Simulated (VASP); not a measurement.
# Lattice of Co2Si across functionals and dispersion corrections, part 4 of 6

Which functional gives the lattice of Co2Si as experiment finds it, and is a dearer one worth its cost? The start is a cell from a database of measured crystal structures.

VASP 6.6.1, plane waves and PAW; the level of theory is named at each step.

Still holding for the runs below: The magnetic state follows from one typed start and may not be the lowest.

So far. Step 2 (Relaxation with LDA): It ends with a largest force of 0.007 eV/Å and a pressure of -0.04 GPa. The volume lies -7.9 % from that of the database's start, which holds the thermal and zero-point expansion of its experiment. LDA is known to overbind. The conventional cell has a = 4.772, b = 3.642 and c = 6.926 Å. The moments are lost on the way, which shrinks a magnet's cell; a magnetic solution may have been missed.

## 4. Relaxation with PBE

This step: PBE, spin-polarised from a ferromagnetic start; plane waves and PAW (Co, Si) (VASP 6.6.1).

PBE, the usual starting point, adds the gradient of the density.

INCAR

```
SYSTEM = Co2Si
PREC = Accurate
ENCUT = 520
EDIFF = 1E-06
NELM = 100
ISMEAR = -1
SIGMA = 0.05
LREAL = .FALSE.
ALGO = Normal
GGA = PE
NBANDS = 72
ISPIN = 2
MAGMOM = 2 2 2 2 2 2 2 2 0 0 0 0
LASPH = .TRUE.
LMAXMIX = 4
LORBIT = 11
LWAVE = .FALSE.
LCHARG = .FALSE.
KPAR = 8
IBRION = 2
NSW = 60
ISIF = 3
EDIFFG = -0.01
```

POSCAR

```
Co2Si
1.0
    4.9180000000      0.0000000000      0.0000000000
    0.0000000000      3.7380000000      0.0000000000
    0.0000000000      0.0000000000      7.1090000000
Co Si
8 4
Direct
    0.9620000000      0.7500000000      0.2180000000
    0.0380000000      0.2500000000      0.7820000000
    0.5380000000      0.2500000000      0.7180000000
    0.4620000000      0.7500000000      0.2820000000
    0.8260000000      0.7500000000      0.5620000000
    0.1740000000      0.2500000000      0.4380000000
    0.6740000000      0.2500000000      0.0620000000
    0.3260000000      0.7500000000      0.9380000000
    0.2980000000      0.7500000000      0.6110000000
    0.7020000000      0.2500000000      0.3890000000
    0.2020000000      0.2500000000      0.1110000000
    0.7980000000      0.7500000000      0.8890000000
```

KPOINTS

```
Automatic mesh
0
Gamma
6 7 4
0 0 0
```

Potentials, in the order of the species: Co and Si (PBE family, release 64).

The run is started by

```sh
mpirun -np 8 vasp_std
```

Log:

```text
[banner, memory and clock lines left out]
running    8 mpi-ranks, on    1 nodes
[...]
[... a notice as in an earlier step ...]

 LDA part: xc-table for (Slater+PW92), standard interpolation
 POSCAR, INCAR and KPOINTS ok, starting setup
[...]
entering main loop
       N       E                     dE             d eps       ncg     rms          rms(c)
DAV:   1     0.692619847881E+03    0.69262E+03   -0.35421E+04 13824   0.151E+03
DAV:   2    -0.158985037732E+02   -0.70852E+03   -0.65651E+03 13824   0.344E+02
DAV:   3    -0.907559498103E+02   -0.74857E+02   -0.64291E+02 14640   0.132E+02
DAV:   4    -0.938232165069E+02   -0.30673E+01   -0.30261E+01 16136   0.277E+01
[...]
DAV:  19    -0.834096957696E+02   -0.46571E-05   -0.13299E-05 15704   0.339E-02    0.680E-03
DAV:  20    -0.834096969976E+02   -0.12279E-05   -0.61364E-06 14008   0.140E-02    0.377E-03
DAV:  21    -0.834096970145E+02   -0.16934E-07   -0.59658E-07  8104   0.471E-03
   1 F= -.83409697E+02 E0= -.83361286E+02  d E =-.834097E+02  mag=     2.9893
[...]
3 F= -.83467000E+02 E0= -.83421805E+02  d E =-.573030E-01  mag=     2.3630
   4 F= -.83466986E+02 E0= -.83421826E+02  d E =-.572887E-01  mag=     2.3582
   5 F= -.83473126E+02 E0= -.83428270E+02  d E =-.614014E-02  mag=     2.3120
   6 F= -.83475729E+02 E0= -.83431230E+02  d E =-.874297E-02  mag=     2.2603
   7 F= -.83479158E+02 E0= -.83434877E+02  d E =-.342942E-02  mag=     2.2603
   8 F= -.83479585E+02 E0= -.83435394E+02  d E =-.385583E-02  mag=     2.2641
   9 F= -.83480096E+02 E0= -.83436476E+02  d E =-.511631E-03  mag=     2.2197
  10 F= -.83480441E+02 E0= -.83436614E+02  d E =-.856596E-03  mag=     2.2347
  11 F= -.83480431E+02 E0= -.83436556E+02  d E =-.846435E-03  mag=     2.2392
  12 F= -.83480439E+02 E0= -.83436575E+02  d E =-.854105E-03  mag=     2.2384
  13 F= -.83480442E+02 E0= -.83436591E+02  d E =-.857185E-03  mag=     2.2374
  14 F= -.83480909E+02 E0= -.83437011E+02  d E =-.467408E-03  mag=     2.2528
  15 F= -.83480998E+02 E0= -.83437051E+02  d E =-.556421E-03  mag=     2.2687
  16 F= -.83481120E+02 E0= -.83437122E+02  d E =-.121411E-03  mag=     2.2868
 trial-energy change:   -0.000121  1 .order   -0.000127   -0.000263    0.000009
 step:   1.2447(harm=  1.2502)  dis= 0.00160  next Energy=   -83.481120 (dE=-0.122E-03)
 reached required accuracy - stopping structural energy minimisation
```

It took 11 min on 8 MPI ranks of Intel Xeon 6975P-C (Granite Rapids), shared host; peak memory 5.8 GiB.

OUTCAR, selected parts (step 4):

```text
  Total       -0.0934109     -0.0543967     -0.0809920      0.0000000      0.0000000      0.0000000
  in kB       -1.1733079     -0.6832620     -1.0173173      0.0000000      0.0000000      0.0000000
  external PRESSURE =      -0.9579624 kB  Pullay stress =       0.0000000 kB

 POSITION                                       TOTAL-FORCE (eV/Angst)
 -----------------------------------------------------------------------------------
      4.70280      2.78291      1.53235        -0.000907      0.000000     -0.000847
      0.17987      0.92764      5.50811         0.000907     -0.000000      0.000847
      2.62121      0.92764      5.05258         0.000907     -0.000000     -0.000847
      2.26146      2.78291      1.98788        -0.000907      0.000000      0.000847
      4.03668      2.78291      3.97590        -0.005593      0.000000      0.007797
      0.84599      0.92764      3.06455         0.005593     -0.000000     -0.007797
      3.28733      0.92764      0.45568         0.005593     -0.000000      0.007797
      1.59534      2.78291      6.58478        -0.005593      0.000000     -0.007797
      1.45148      2.78291      4.26493         0.001924     -0.000000     -0.002004
      3.43120      0.92764      2.77553        -0.001924      0.000000      0.002004
      0.98986      0.92764      0.74470        -0.001924      0.000000     -0.002004
      3.89281      2.78291      6.29576         0.001924     -0.000000      0.002004
 -----------------------------------------------------------------------------------
    total drift:                                0.000000     -0.000000      0.000000

  FREE ENERGIE OF THE ION-ELECTRON SYSTEM (eV)
  ---------------------------------------------------
  free  energy   TOTEN  =       -83.4811195458 eV

  energy  without entropy=      -83.3931239617  energy(sigma->0) =      -83.43712175

 magnetization (x)
# of ion       s       p       d       tot
------------------------------------------
    1       -0.001  -0.007   0.407   0.400
    2       -0.001  -0.007   0.407   0.400
    3       -0.001  -0.007   0.407   0.400
    4       -0.001  -0.007   0.407   0.400
    5       -0.003  -0.011   0.235   0.221
    6       -0.003  -0.011   0.235   0.221
    7       -0.003  -0.011   0.235   0.221
    8       -0.003  -0.011   0.235   0.221
    9       -0.003  -0.014   0.000  -0.017
   10       -0.003  -0.014   0.000  -0.017
   11       -0.003  -0.014   0.000  -0.017
   12       -0.003  -0.014   0.000  -0.017
--------------------------------------------------
tot         -0.028  -0.126   2.571   2.418

[... 2 parts as in an earlier step ...]

[... 2 further parts left out ...]
[key lines of the parts left out:]
E-fermi :  11.5700
```

Relaxation path:

```
step  energy less that of the first step (eV)  largest force (eV/Å)  pressure (GPa)  volume (Å³)
   1                                   0.0000                0.2571           -5.09       130.69
   2                                   0.0039                0.1549            6.43       124.25
   3                                  -0.0573                0.1878            0.19       127.44
   4                                  -0.0573                0.1862            0.28       127.38
   5                                  -0.0634                0.0961            0.24       127.41
   6                                  -0.0660                0.1109            0.13       127.46
   7                                  -0.0695                0.0445           -0.27       127.66
   8                                  -0.0699                0.0445           -0.45       127.77
   9                                  -0.0704                0.0319            0.51       127.20
  10                                  -0.0707                0.0300            0.24       127.42
  11                                  -0.0707                0.0323            0.10       127.46
  12                                  -0.0707                0.0311            0.03       127.44
  13                                  -0.0707                0.0304            0.07       127.43
  14                                  -0.0712                0.0189            0.08       127.46
  15                                  -0.0713                0.0204            0.04       127.48
  16                                  -0.0714                0.0096           -0.10       127.55
```

```csv
"conventional cell, symmetrised",before,after,change
a (Å),4.918,4.883,-0.7 %
b (Å),3.738,3.711,-0.7 %
c (Å),7.109,7.040,-1.0 %
volume (Å³/atom),10.89,10.63,-2.4 %
```

The atoms that moved most (Å, as changes of fractional coordinates times the final cell):

| atom | dx | dy | dz | length |
| --- | --- | --- | --- | --- |
| Si11 | 0.004 | 0.000 | -0.037 | 0.037 |
| Si10 | 0.004 | 0.000 | 0.037 | 0.037 |
| Si9 | -0.004 | 0.000 | -0.037 | 0.037 |
| Si12 | -0.004 | 0.000 | 0.037 | 0.037 |
| Co7 | -0.004 | 0.000 | 0.019 | 0.020 |
| Co6 | -0.004 | 0.000 | -0.019 | 0.020 |
| Co5 | 0.004 | 0.000 | 0.019 | 0.020 |
| Co8 | 0.004 | 0.000 | -0.019 | 0.020 |

Final coordinates:

```xyz
12
Lattice="4.8827 0.0000 0.0000 0.0000 3.7105 0.0000 0.0000 0.0000 7.0405" Properties=species:S:1:pos:R:3 pbc="T T T"
Co    4.7028    2.7829    1.5323
Co    0.1799    0.9276    5.5081
Co    2.6212    0.9276    5.0526
Co    2.2615    2.7829    1.9879
Co    4.0367    2.7829    3.9759
Co    0.8460    0.9276    3.0646
Co    3.2873    0.9276    0.4557
Co    1.5953    2.7829    6.5848
Si    1.4515    2.7829    4.2649
Si    3.4312    0.9276    2.7755
Si    0.9899    0.9276    0.7447
Si    3.8928    2.7829    6.2958
```

Spin moment in the PAW sphere by atom:

```csv
atom,spin moment in the PAW sphere (μB)
Co1,0.400
Co2,0.400
Co3,0.400
Co4,0.400
Co5,0.221
Co6,0.221
Co7,0.221
Co8,0.221
Si9,-0.017
Si10,-0.017
Si11,-0.017
Si12,-0.017
```

It ends at 10.63 Å³/atom, -2.4 % from the start, with -0.10 GPa left. The conventional cell has a = 4.883, b = 3.711 and c = 7.040 Å. Against its usual tendency, PBE gives a cell smaller than the listed one. The largest moment is 0.40 μB.

## 5. Relaxation with r2SCAN

This step: r2SCAN, spin-polarised from a ferromagnetic start; plane waves and PAW (Co, Si) (VASP 6.6.1).

r2SCAN adds the kinetic-energy density, costs more than a GGA and is run with LASPH.

INCAR, as its differences from that of step 4:

```diff
@@ -9,3 +9,4 @@
 ALGO = Normal
-GGA = PE
+METAGGA = R2SCAN
+LASPH = .TRUE.
 NBANDS = 72
@@ -13,3 +14,2 @@
 MAGMOM = 2 2 2 2 2 2 2 2 0 0 0 0
-LASPH = .TRUE.
 LMAXMIX = 4
```

POSCAR is that of step 4.

KPOINTS is that of step 4.

The run is started by

```sh
mpirun -np 8 vasp_std
```

Log:

```text
[banner, memory and clock lines left out]
running    8 mpi-ranks, on    1 nodes
[...]
[... a notice as in an earlier step ...]

 [... a notice as in an earlier step ...]

 LDA part: xc-table for (None), standard interpolation
 POSCAR, INCAR and KPOINTS ok, starting setup
[...]
entering main loop
       N       E                     dE             d eps       ncg     rms          rms(c)
DAV:   1     0.645028795624E+03    0.64503E+03   -0.36750E+04 13824   0.156E+03
DAV:   2    -0.842002197757E+02   -0.72923E+03   -0.67320E+03 13824   0.354E+02
DAV:   3    -0.164796314737E+03   -0.80596E+02   -0.70087E+02 14560   0.140E+02
DAV:   4    -0.167967048923E+03   -0.31707E+01   -0.31283E+01 15992   0.290E+01
[...]
DAV:  18    -0.144764228345E+03   -0.46689E-05   -0.22029E-05 15112   0.284E-02    0.104E-02
DAV:  19    -0.144764230401E+03   -0.20568E-05   -0.19295E-06  9536   0.123E-02    0.497E-03
DAV:  20    -0.144764230564E+03   -0.16203E-06   -0.72935E-07  8128   0.619E-03
[...]
5 F= -.14494432E+03 E0= -.14491929E+03  d E =-.112997E-01  mag=     6.0312
   6 F= -.14494494E+03 E0= -.14492004E+03  d E =-.119167E-01  mag=     6.0382
   7 F= -.14494791E+03 E0= -.14492305E+03  d E =-.297788E-02  mag=     6.0498
   8 F= -.14494763E+03 E0= -.14492282E+03  d E =-.269546E-02  mag=     6.0767
   9 F= -.14494901E+03 E0= -.14492417E+03  d E =-.407770E-02  mag=     6.0626
  10 F= -.14495049E+03 E0= -.14492569E+03  d E =-.148003E-02  mag=     6.0511
  11 F= -.14495266E+03 E0= -.14492799E+03  d E =-.364189E-02  mag=     6.0148
  12 F= -.14495269E+03 E0= -.14492804E+03  d E =-.367078E-02  mag=     6.0095
  13 F= -.14495358E+03 E0= -.14492899E+03  d E =-.895701E-03  mag=     6.0065
  14 F= -.14495438E+03 E0= -.14492991E+03  d E =-.169334E-02  mag=     5.9992
  15 F= -.14495438E+03 E0= -.14492991E+03  d E =-.169694E-02  mag=     5.9994
  16 F= -.14495452E+03 E0= -.14493006E+03  d E =-.135347E-03  mag=     6.0032
  17 F= -.14495456E+03 E0= -.14493012E+03  d E =-.175344E-03  mag=     6.0083
  18 F= -.14495465E+03 E0= -.14493024E+03  d E =-.936698E-04  mag=     6.0051
 trial-energy change:   -0.000094  1 .order   -0.000096   -0.000143   -0.000049
 step:   0.8680(harm=  0.8680)  dis= 0.00136  next Energy=  -144.954666 (dE=-0.109E-03)
 reached required accuracy - stopping structural energy minimisation
```

The job ended after 38 min (8 MPI ranks; peak memory 6 GiB).

Parts of OUTCAR (step 5):

```text
  Total       -0.0907355     -0.0491280     -0.0674160     -0.0000000      0.0000000      0.0000000
  in kB       -1.1595121     -0.6278083     -0.8615112     -0.0000000      0.0000000      0.0000000
  external PRESSURE =      -0.8829438 kB  Pullay stress =       0.0000000 kB

 POSITION                                       TOTAL-FORCE (eV/Angst)
 -----------------------------------------------------------------------------------
      4.68249      2.77967      1.53991         0.001367     -0.000000      0.001975
      0.17256      0.92656      5.42776        -0.001367      0.000000     -0.001975
      2.60008      0.92656      5.02375        -0.001367      0.000000      0.001975
      2.25496      2.77967      1.94392         0.001367     -0.000000     -0.001975
      4.01523      2.77967      3.92489        -0.001004      0.000000     -0.001818
      0.83981      0.92656      3.04279         0.001004     -0.000000      0.001818
      3.26734      0.92656      0.44105         0.001004     -0.000000     -0.001818
      1.58771      2.77967      6.52662        -0.001004      0.000000      0.001818
      1.44781      2.77967      4.21028         0.001439     -0.000000     -0.000987
      3.40723      0.92656      2.75740        -0.001439      0.000000      0.000987
      0.97971      0.92656      0.72644        -0.001439      0.000000     -0.000987
      3.87534      2.77967      6.24124         0.001439     -0.000000      0.000987
 -----------------------------------------------------------------------------------
    total drift:                               -0.000000      0.000000      0.000000

  FREE ENERGIE OF THE ION-ELECTRON SYSTEM (eV)
  ---------------------------------------------------
  free  energy   TOTEN  =      -144.9546512874 eV

  energy  without entropy=     -144.9058259460  energy(sigma->0) =     -144.93023862

 magnetization (x)
# of ion       s       p       d       tot
------------------------------------------
    1       -0.000  -0.017   1.069   1.052
    2       -0.000  -0.017   1.069   1.052
    3       -0.000  -0.017   1.069   1.052
    4       -0.000  -0.017   1.069   1.052
    5       -0.006  -0.031   0.654   0.617
    6       -0.006  -0.031   0.654   0.617
    7       -0.006  -0.031   0.654   0.617
    8       -0.006  -0.031   0.654   0.617
    9       -0.006  -0.033   0.000  -0.039
   10       -0.006  -0.033   0.000  -0.039
   11       -0.006  -0.033   0.000  -0.039
   12       -0.006  -0.033   0.000  -0.039
--------------------------------------------------
tot         -0.049  -0.322   6.894   6.522

[... 2 parts as in an earlier step ...]

[... 2 further parts left out ...]
[key lines of the parts left out:]
E-fermi :  11.7649
```

SCAN-type functionals tend to overstate the moments of itinerant magnets.

Step by step:

```
step  energy less that of the first step (eV)  largest force (eV/Å)  pressure (GPa)  volume (Å³)
   1                                   0.0000                0.3757           -8.90       130.69
   2                                   0.0531                0.1705           13.02       119.57
   3                                  -0.1688                0.2400            0.31       125.32
   4                                  -0.1688                0.2373            0.48       125.21
   5                                  -0.1801                0.0951            0.24       125.36
   6                                  -0.1807                0.1107            0.19       125.40
   7                                  -0.1837                0.0747           -0.29       125.64
   8                                  -0.1834                0.0514           -1.44       126.19
   9                                  -0.1848                0.0505           -0.91       125.90
  10                                  -0.1863                0.0467           -0.63       125.77
  11                                  -0.1884                0.0424            0.04       125.36
  12                                  -0.1885                0.0466            0.17       125.30
  13                                  -0.1894                0.0358            0.18       125.30
  14                                  -0.1901                0.0273            0.06       125.31
  15                                  -0.1902                0.0263            0.09       125.31
  16                                  -0.1903                0.0184           -0.02       125.37
  17                                  -0.1903                0.0090           -0.17       125.44
  18                                  -0.1904                0.0024           -0.09       125.38
```

| conventional cell, symmetrised | before | after | change |
| --- | --- | --- | --- |
| a (Å) | 4.918 | 4.855 | -1.3 % |
| b (Å) | 3.738 | 3.706 | -0.9 % |
| c (Å) | 7.109 | 6.968 | -2.0 % |
| volume (Å³/atom) | 10.89 | 10.45 | -4.1 % |

The atoms that moved most (Å, as changes of fractional coordinates times the final cell):

```
atom      dx     dy      dz  length
Si11  -0.001  0.000  -0.047   0.047
Si10  -0.001  0.000   0.047   0.047
 Si9   0.001  0.000  -0.047   0.047
Si12   0.001  0.000   0.047   0.047
 Co1   0.012  0.000   0.021   0.024
 Co3  -0.012  0.000   0.021   0.024
 Co2  -0.012  0.000  -0.021   0.024
 Co4   0.012  0.000  -0.021   0.024
```

Final coordinates:

```xyz
12
Lattice="4.8550 0.0000 0.0000 0.0000 3.7062 0.0000 0.0000 0.0000 6.9677" Properties=species:S:1:pos:R:3 pbc="T T T"
Co    4.6825    2.7797    1.5399
Co    0.1726    0.9266    5.4278
Co    2.6001    0.9266    5.0238
Co    2.2550    2.7797    1.9439
Co    4.0152    2.7797    3.9249
Co    0.8398    0.9266    3.0428
Co    3.2673    0.9266    0.4411
Co    1.5877    2.7797    6.5266
Si    1.4478    2.7797    4.2103
Si    3.4072    0.9266    2.7574
Si    0.9797    0.9266    0.7264
Si    3.8753    2.7797    6.2412
```

Spin moment in the PAW sphere by atom:

```csv
atom,spin moment in the PAW sphere (μB)
Co1,1.05
Co2,1.05
Co3,1.05
Co4,1.05
Co5,0.62
Co6,0.62
Co7,0.62
Co8,0.62
Si9,-0.04
Si10,-0.04
Si11,-0.04
Si12,-0.04
```

It ends at 10.45 Å³/atom, -4.1 % from the start, with -0.09 GPa left. The conventional cell has a = 4.855, b = 3.706 and c = 6.968 Å. The largest moment is 1.05 μB.

(Continued in part 5 of 6.)

[Lines on the potential files, build, host, timing and source positions are cut from VASP's logs without a mark.]

[Logs are printed without paths, hosts, clocks, repeated set-up lines and the standing remarks that a program may print on its own settings, such as how far it seeks lower states.]

[Hosts, paths, dates, database ids (printed as entryN), source tags and the programs' standing remarks are cut or masked in the printed files.]

[A measured line is paired with the nearest computed mode of its activity, which favours agreement.]

[In band tables of VASP the shares of atoms and orbitals are scaled to a sum of 1 inside the atoms' spheres.]
